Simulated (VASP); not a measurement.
# Relaxed cell of FeSb: a test of cutoff and mesh

Aim: test the relaxed volume of FeSb against cutoff and mesh. The starting structure is a measured crystal structure from the Crystallography Open Database. The first relaxation on each setting starts from this cell expanded by 3 % in volume.

Main program and level: VASP 6.6.1; Kohn-Sham DFT with plane waves and PAW; PBEsol.

The database entry behind the starting cell differs from later determinations by our own check (0.1 to 0.3 % short, probably kX units), so it need not match the best structure at ambient conditions.

## (1) Starting point

The structure is hexagonal, space group P6_3/mmc (No. 194). The conventional cell has a = 4.060 Å, b = 4.060 Å, c = 5.130 Å, α = 90.00°, β = 90.00°, γ = 120.00°. Nearest to Sb lie 6 Fe at 2.67 Å. Nearest to Fe lie 2 Fe at 2.56 Å and 6 Sb at 2.67 Å. Farther neighbours are not listed.

As a file:

```cif
data_structure
_symmetry_space_group_name_H-M 'P 1'
_symmetry_Int_Tables_number 1
_cell_length_a 4.0600
_cell_length_b 4.0600
_cell_length_c 5.1300
_cell_angle_alpha 90.000
_cell_angle_beta 90.000
_cell_angle_gamma 120.000
_cell_volume 73.23
loop_
_atom_site_label
_atom_site_type_symbol
_atom_site_fract_x
_atom_site_fract_y
_atom_site_fract_z
_atom_site_occupancy
Sb1 Sb 0.66667 0.33333 0.75000 1
Sb2 Sb 0.33333 0.66667 0.25000 1
Fe3 Fe 0.00000 0.00000 0.50000 1
Fe4 Fe 0.00000 0.00000 0.00000 1
```

## (2) Reference relaxation

This run starts from the cell of an earlier relaxation, which isn't shown; the restart sets up the plane waves anew.

Input file INCAR:

```
SYSTEM = FeSb
PREC = Accurate
ENCUT = 450
EDIFF = 1E-06
NELM = 100
ISMEAR = 1
SIGMA = 0.15
LREAL = .FALSE.
ALGO = Normal
GGA = PS
NBANDS = 21
ISPIN = 2
MAGMOM = 0 0 3 -3
LMAXMIX = 4
LORBIT = 11
LWAVE = .FALSE.
LCHARG = .FALSE.
KPAR = 4
IBRION = 2
NSW = 50
ISIF = 3
EDIFFG = -0.004
```

Input file POSCAR:

```
FeSb
1.0
    3.9119004285      0.0000000000      0.0000000000
   -1.9559502142      3.3878051482      0.0000000000
    0.0000000000      0.0000000000      4.9606621398
Sb Fe
2 2
Direct
    0.6666666667      0.3333333333      0.7500000000
    0.3333333333      0.6666666667      0.2500000000
    0.0000000000      0.0000000000      0.5000000000
    0.0000000000      0.0000000000      0.0000000000
```

Input file KPOINTS:

```
Automatic mesh
0
Gamma
10 10 8
0 0 0
```

PAW data sets: Sb and Fe (PBE family, release 64).

Started as:

```sh
> mpirun -np 4 vasp_std
```

Log:

```text
[banner, memory and clock lines left out]
running    4 mpi-ranks, on    1 nodes
 distrk:  each k-point on    1 cores,    4 groups
 distr:  one band on    1 cores,    1 groups

 POSCAR found type information on POSCAR SbFe
 POSCAR found :  2 types and       4 ions
|                                                                             |
|               ----> ADVICE to this user running VASP <----                  |
|                                                                             |
|     You enforced a specific xc type in the INCAR file but a different       |
|     [... a line on the potential file left out ...]
|     I HOPE YOU KNOW WHAT YOU ARE DOING!                                     |
|                                                                             |

 LDA part: xc-table for (Slater+PW92), standard interpolation
 POSCAR, INCAR and KPOINTS ok, starting setup
 FFT: planning ... GRIDC
 FFT: planning ... GRID_SOFT
 FFT: planning ... GRID
 WAVECAR not read
 entering main loop
       N       E                     dE             d eps       ncg     rms          rms(c)
DAV:   1     0.152368160197E+03    0.15237E+03   -0.96359E+03  5896   0.109E+03
DAV:   2    -0.201388910935E+02   -0.17251E+03   -0.16522E+03  5890   0.264E+02
DAV:   3    -0.282568576214E+02   -0.81180E+01   -0.78215E+01  7227   0.703E+01
DAV:   4    -0.284746166593E+02   -0.21776E+00   -0.21714E+00  6945   0.114E+01
DAV:   5    -0.284817504618E+02   -0.71338E-02   -0.71325E-02  7458   0.223E+00    0.176E+01
DAV:   6    -0.317110866507E+02   -0.32293E+01   -0.37641E+01  6940   0.928E+01    0.218E+01
DAV:   7    -0.268712232710E+02    0.48399E+01   -0.29443E+01  6889   0.735E+01    0.599E+00
DAV:   8    -0.269179350283E+02   -0.46712E-01   -0.15222E+00  8070   0.904E+00    0.266E+00
DAV:   9    -0.269146354933E+02    0.32995E-02   -0.35732E-01  8655   0.633E+00    0.114E+00
DAV:  10    -0.269204884123E+02   -0.58529E-02   -0.35566E-02  8798   0.166E+00    0.979E-01
DAV:  11    -0.269292197546E+02   -0.87313E-02   -0.10073E-01  9194   0.310E+00    0.393E-01
DAV:  12    -0.269323113992E+02   -0.30916E-02   -0.23927E-02  9353   0.144E+00    0.304E-01
DAV:  13    -0.269334854968E+02   -0.11741E-02   -0.69202E-03  9536   0.811E-01    0.202E-01
DAV:  14    -0.269346418634E+02   -0.11564E-02   -0.29760E-02  9166   0.174E+00    0.801E-02
DAV:  15    -0.269348317633E+02   -0.18990E-03   -0.20688E-03  9208   0.360E-01    0.440E-02
DAV:  16    -0.269348729549E+02   -0.41192E-04   -0.62047E-04  9699   0.246E-01    0.241E-02
DAV:  17    -0.269348797615E+02   -0.68066E-05   -0.20562E-04  9214   0.134E-01    0.117E-02
DAV:  18    -0.269348802710E+02   -0.50960E-06   -0.10595E-05  5949   0.315E-02    0.317E-03
DAV:  19    -0.269348805285E+02   -0.25749E-06   -0.25068E-06  3448   0.205E-02
   1 F= -.26934881E+02 E0= -.26932935E+02  d E =-.269349E+02  mag=    -0.0000
 curvature:   0.00 expect dE= 0.000E+00 dE for cont linesearch  0.000E+00
 trial: gam= 0.00000 g(F)=  0.392E-48 g(S)=  0.271E-04 ort = 0.000E+00 (trialstep = 0.100E+01)
 search vector abs. value=  0.271E-04
 bond charge predicted
       N       E                     dE             d eps       ncg     rms          rms(c)
DAV:   1    -0.269351244673E+02   -0.24420E-03   -0.35502E-03  6535   0.867E-01    0.149E-01
DAV:   2    -0.269356308346E+02   -0.50637E-03   -0.48450E-03  6792   0.109E+00    0.226E-01
DAV:   3    -0.269348835414E+02    0.74729E-03   -0.21769E-03  6762   0.754E-01    0.251E-02
DAV:   4    -0.269348800810E+02    0.34604E-05   -0.74577E-05  6140   0.523E-02    0.984E-03
DAV:   5    -0.269348786954E+02    0.13855E-05   -0.33540E-06  6014   0.268E-02    0.302E-03
DAV:   6    -0.269348786115E+02    0.83970E-07   -0.52636E-07  3310   0.640E-03
   2 F= -.26934879E+02 E0= -.26932938E+02  d E =0.191708E-05  mag=    -0.0000
 trial-energy change:    0.000002  1 .order   -0.000001   -0.000027    0.000026
 step:   0.5114(harm=  0.5114)  dis= 0.00000  next Energy=   -26.934887 (dE=-0.692E-05)
 bond charge predicted
       N       E                     dE             d eps       ncg     rms          rms(c)
DAV:   1    -0.269349485879E+02   -0.69892E-04   -0.86105E-04  6485   0.428E-01    0.730E-02
DAV:   2    -0.269350683439E+02   -0.11976E-03   -0.11725E-03  6751   0.536E-01    0.111E-01
DAV:   3    -0.269348895030E+02    0.17884E-03   -0.52419E-04  6731   0.369E-01    0.120E-02
DAV:   4    -0.269348875768E+02    0.19262E-05   -0.17593E-05  6085   0.252E-02    0.494E-03
DAV:   5    -0.269348872303E+02    0.34648E-06   -0.75132E-07  3325   0.136E-02
   3 F= -.26934887E+02 E0= -.26932944E+02  d E =-.670174E-05  mag=     0.0000
 curvature:  -0.26 expect dE=-0.628E-06 dE for cont linesearch -0.548E-06
 trial: gam= 0.00000 g(F)=  0.937E-48 g(S)=  0.245E-05 ort =-0.762E-05 (trialstep = 0.902E+00)
 search vector abs. value=  0.245E-05
 reached required accuracy - stopping structural energy minimisation
```

Wall time 95 s (4 MPI ranks of AMD EPYC 7R43, shared host); peak memory 1 GiB; 6.2 min of CPU time.

The logs omit lines about the potential files and the build; timing stands in the text.

Parts of OUTCAR (step 2):

```text
ion  position               nearest neighbor table
   1  0.667  0.333  0.750-   3 2.58   4 2.58   3 2.58   4 2.58   3 2.58   4 2.58   2 3.35   2 3.35
                             2 3.35   2 3.35   2 3.35   2 3.35
   2  0.333  0.667  0.250-   3 2.58   4 2.58   3 2.58   4 2.58   3 2.58   4 2.58   1 3.35   1 3.35
                             1 3.35   1 3.35   1 3.35   1 3.35
   3  0.000  0.000  0.500-   4 2.48   4 2.48   1 2.58   2 2.58   1 2.58   2 2.58   1 2.58   2 2.58

  LATTYP: Found a hexagonal cell.
 ALAT       =     3.9119004285
 C/A-ratio  =     1.2680951958

 Subroutine GETGRP returns: Found 24 space group operations
 (whereof 12 operations were pure point group operations)

The static configuration has the point symmetry D_3d.
 The point group associated with its full space group is D_6h.

 Found     70 irreducible k-points:

   k-points           NKPTS =     70   k-points in BZ     NKDIM =     70   number of bands    NBANDS=     21

   dimension x,y,z NGX =    28 NGY =   28 NGZ =   36
   dimension x,y,z NGXF=    56 NGYF=   56 NGZF=   72

   ENCUT  =  450.0 eV  33.07 Ry    5.75 a.u.   6.77  6.77  8.58*2*pi/ulx,y,z

   NELECT =      26.0000    total number of electrons

 k-points in reciprocal lattice and weights: Automatic mesh
   0.00000000  0.00000000  0.00000000       0.001
   0.10000000  0.00000000  0.00000000       0.007
   0.20000000  0.00000000  0.00000000       0.007
   0.30000000  0.00000000  0.00000000       0.007
   0.40000000  0.00000000  0.00000000       0.007
   0.50000000  0.00000000  0.00000000       0.004
   0.10000000  0.10000000  0.00000000       0.007
   0.20000000  0.10000000  0.00000000       0.015
   0.30000000  0.10000000  0.00000000       0.015
[...]
0.40000000  0.20000000  0.50000000       0.007
   0.30000000  0.30000000  0.50000000       0.007

 average (electrostatic) potential at core
       1 -83.2476       2 -83.2476       3 -39.5731       4 -39.5731

 E-fermi :   9.1032

 spin component 1
 k-point     1 :       0.0000    0.0000    0.0000
  band No.  band energies     occupation
    ...
      6       6.4282      1.00000
      7       7.2113      1.00000
      8       7.2113      1.00000
      9       8.1363      1.00000
     10       8.1363      1.00000
     11       9.1778      0.13152
     12       9.1778      0.13151
     13      10.1109     -0.00000
     14      10.1109     -0.00000
     15      10.8853     -0.00000
    ...

 k-point     2 :       0.1000    0.0000    0.0000
  band No.  band energies     occupation
    ...
      6       6.3718      1.00000
      7       7.0478      1.00000
      8       7.1187      1.00000
      9       8.0046      1.00000
     10       8.1707      1.00000
     11       9.1682      0.16871
     12       9.1791      0.12657
     13       9.4650     -0.00170
     14       9.8417     -0.00000
     15      10.8096     -0.00000
    ...

 k-point     3 :       0.2000    0.0000    0.0000
  band No.  band energies     occupation
    ...
      7       6.7611      1.00000
      8       6.8911      1.00000
      9       7.6740      1.00000
     10       8.2634      1.00000
     11       8.5971      1.00001
     12       9.1454      0.27215
     13       9.1833      0.11165
     14       9.2690     -0.03290
     15      10.5410     -0.00000
     16      11.4817     -0.00000
    ...

 k-point     4 :       0.3000    0.0000    0.0000
  band No.  band energies     occupation
    ...
      8       6.6477      1.00000
      9       7.2620      1.00000
     10       8.1407      1.00000
     11       8.3838      1.00000
     12       8.6828      1.00027
     13       9.1193      0.40967
     14       9.1905      0.08832
     15       9.9487     -0.00000
     16      10.9170     -0.00000
     17      12.3965      0.00000
    ...

 k-point     5 :       0.4000    0.0000    0.0000
  band No.  band energies     occupation
    ...
      9       6.7979      1.00000
     10       7.9155      1.00000
     11       8.2458      1.00000
     12       8.4859      1.00000
     13       9.0778      0.64093
     14       9.1631      0.19029
     15       9.1987      0.06423
     16      10.4139     -0.00000
     17      12.0413     -0.00000
     18      13.6664      0.00000
    ...

 k-point     6 :       0.5000    0.0000    0.0000
  band No.  band energies     occupation
    ...
     10       7.8337      1.00000
     11       8.0798      1.00000
     12       8.5260      1.00000
     13       8.7295      1.00120
     14       9.0990      0.52392
     15       9.2027      0.05367
     16      10.2180     -0.00000
     17      11.9459     -0.00000
     18      13.6428      0.00000
     19      14.3698      0.00000
    ...

  Total        0.0063820      0.0063820      0.0110487      0.0000000     -0.0000000      0.0000000
  in kB        0.1556121      0.1556121      0.2693972      0.0000000     -0.0000000      0.0000000
  external PRESSURE =       0.1935404 kB  Pullay stress =       0.0000000 kB

  energy-cutoff  :      450.00
  volume of cell :       65.71
      direct lattice vectors                 reciprocal lattice vectors
     3.911199469 -0.000000000  0.000000000     0.255676042  0.147614632 -0.000000000
    -1.955599735  3.387198100  0.000000000     0.000000000  0.295229263  0.000000000
     0.000000000 -0.000000000  4.959940520    -0.000000000 -0.000000000  0.201615321

 POSITION                                       TOTAL-FORCE (eV/Angst)
 -----------------------------------------------------------------------------------
      1.95560      1.12907      3.71996        -0.000000     -0.000000      0.000000
     -0.00000      2.25813      1.23999         0.000000     -0.000000      0.000000
      0.00000     -0.00000      2.47997        -0.000000      0.000000      0.000000
      0.00000      0.00000      0.00000         0.000000      0.000000      0.000000
 -----------------------------------------------------------------------------------
    total drift:                               -0.000000      0.000000      0.000000

  FREE ENERGIE OF THE ION-ELECTRON SYSTEM (eV)
  ---------------------------------------------------
  free  energy   TOTEN  =       -26.9348872303 eV

  energy  without entropy=      -26.9290567547  energy(sigma->0) =      -26.93294374

 reached required accuracy - stopping structural energy minimisation

 total charge
# of ion       s       p       d       tot
------------------------------------------
    1        1.109   1.289   0.094   2.492
    2        1.109   1.289   0.094   2.492
    3        0.442   0.507   6.513   7.463
    4        0.442   0.507   6.513   7.463
--------------------------------------------------
tot          3.102   3.593  13.215  19.910

 magnetization (x)
# of ion       s       p       d       tot
------------------------------------------
    1        0.000   0.000   0.000   0.000
    2        0.000   0.000   0.000   0.000
    3        0.000   0.000   0.000   0.000
    4       -0.000  -0.000  -0.000  -0.000
--------------------------------------------------
tot          0.000   0.000   0.000   0.000

[... 1 further part left out ...]
```

CONTCAR:

```
FeSb
   1.00000000000000
     3.9111994692740004   -0.0000000000000103    0.0000000000000000
    -1.9555997345870180    3.3871980997032489    0.0000000000000000
     0.0000000000000000   -0.0000000000000000    4.9599405203914859
  Sb              Fe
     2     2
Direct
     0.6666666667000030    0.3333333332999970    0.7500000000000000
     0.3333333332999970    0.6666666667000030    0.2500000000000000
     0.0000000000000000    0.0000000000000000    0.5000000000000000
     0.0000000000000000    0.0000000000000000    0.0000000000000000
```

The moments of the start collapse, so the state is non-magnetic; other starts or orders were not tried. The PAW data sets were made with PBE, which is usual practice but a small mismatch for other functionals. The run keeps the 24 symmetry operations of its start, so it cannot find a distortion of lower symmetry.

The reference relaxation ends at 16.427 Å³ an atom.

## (3) Relaxation with a cutoff of 270 eV

Against step 2 the input has ENCUT = 270. This run starts from the cell of an earlier relaxation, which isn't shown; the restart sets up the plane waves anew.

Changes to INCAR since step 2:

```diff
@@ -2,3 +2,3 @@
 PREC = Accurate
-ENCUT = 450
+ENCUT = 270
 EDIFF = 1E-06
```

Input file POSCAR:

```
FeSb
1.0
    3.9129830355      0.0000000000      0.0000000000
   -1.9564915178      3.3887427134      0.0000000000
    0.0000000000      0.0000000000      4.9569578890
Sb Fe
2 2
Direct
    0.6666666667      0.3333333333      0.7500000000
    0.3333333333      0.6666666667      0.2500000000
    0.0000000000      0.0000000000      0.5000000000
    0.0000000000      0.0000000000      0.0000000000
```

KPOINTS is that of step 2.

Started as:

```sh
> mpirun -np 4 vasp_std
```

Log:

```text
[banner, memory and clock lines left out]
running    4 mpi-ranks, on    1 nodes
[...]
[... a notice as in an earlier step ...]

 LDA part: xc-table for (Slater+PW92), standard interpolation
 POSCAR, INCAR and KPOINTS ok, starting setup
[...]
entering main loop
       N       E                     dE             d eps       ncg     rms          rms(c)
DAV:   1     0.109062453240E+03    0.10906E+03   -0.69597E+03  5928   0.703E+02
DAV:   2    -0.228433952030E+02   -0.13191E+03   -0.12624E+03  5965   0.215E+02
DAV:   3    -0.283538221396E+02   -0.55104E+01   -0.53533E+01  7197   0.512E+01
DAV:   4    -0.284747120716E+02   -0.12089E+00   -0.12068E+00  6781   0.807E+00
[...]
DAV:  17    -0.269379889990E+02   -0.64333E-05   -0.16006E-04  9252   0.105E-01    0.100E-02
DAV:  18    -0.269379903992E+02   -0.14001E-05   -0.59243E-06  5554   0.202E-02    0.322E-03
DAV:  19    -0.269379907768E+02   -0.37767E-06   -0.12824E-06  3320   0.129E-02
   1 F= -.26937991E+02 E0= -.26936064E+02  d E =-.269380E+02  mag=     0.0000
[... from here on, the cycles between the ionic steps are left out ...]
   2 F= -.26936955E+02 E0= -.26935084E+02  d E =0.103571E-02  mag=     0.0000
   3 F= -.26938809E+02 E0= -.26936905E+02  d E =-.818130E-03  mag=    -0.0000
   4 F= -.26938809E+02 E0= -.26936903E+02  d E =-.817725E-03  mag=    -0.0000
[...]
reached required accuracy - stopping structural energy minimisation
```

It took 74 s on 4 MPI ranks; peak memory 0.68 GiB.

OUTCAR, selected parts (step 3):

```text
  Total       -0.0052597     -0.0052597      0.0130608      0.0000000     -0.0000000      0.0000000
  in kB       -0.1288203     -0.1288203      0.3198821      0.0000000     -0.0000000      0.0000000
  external PRESSURE =       0.0207472 kB  Pullay stress =       0.0000000 kB

 POSITION                                       TOTAL-FORCE (eV/Angst)
 -----------------------------------------------------------------------------------
      1.95338      1.12778      3.71184        -0.000000      0.000000      0.000000
     -0.00000      2.25556      1.23728        -0.000000     -0.000000      0.000000
      0.00000     -0.00000      2.47456         0.000000      0.000000      0.000000
      0.00000      0.00000      0.00000         0.000000      0.000000      0.000000
 -----------------------------------------------------------------------------------
    total drift:                                0.000000     -0.000000      0.000000

  FREE ENERGIE OF THE ION-ELECTRON SYSTEM (eV)
  ---------------------------------------------------
  free  energy   TOTEN  =       -26.9388085017 eV

  energy  without entropy=      -26.9330931867  energy(sigma->0) =      -26.93690340

[... 3 parts as in an earlier step ...]

[... 2 further parts left out ...]
[key lines of the parts left out:]
E-fermi :   9.1663
```

With a cutoff of 270 eV the cell ends at 16.354 Å³ an atom, -0.44 % from the reference.

(Part 1 of 2 ends here.)

[Lines on the potential files, build, host, timing and source positions are cut from VASP's logs without a mark.]

[Logs are printed without paths, hosts, clocks, repeated set-up lines and the standing remarks that a program may print on its own settings, such as how far it seeks lower states.]

[Hosts, paths, dates, database ids (printed as entryN), source tags and the programs' standing remarks are cut or masked in the printed files.]
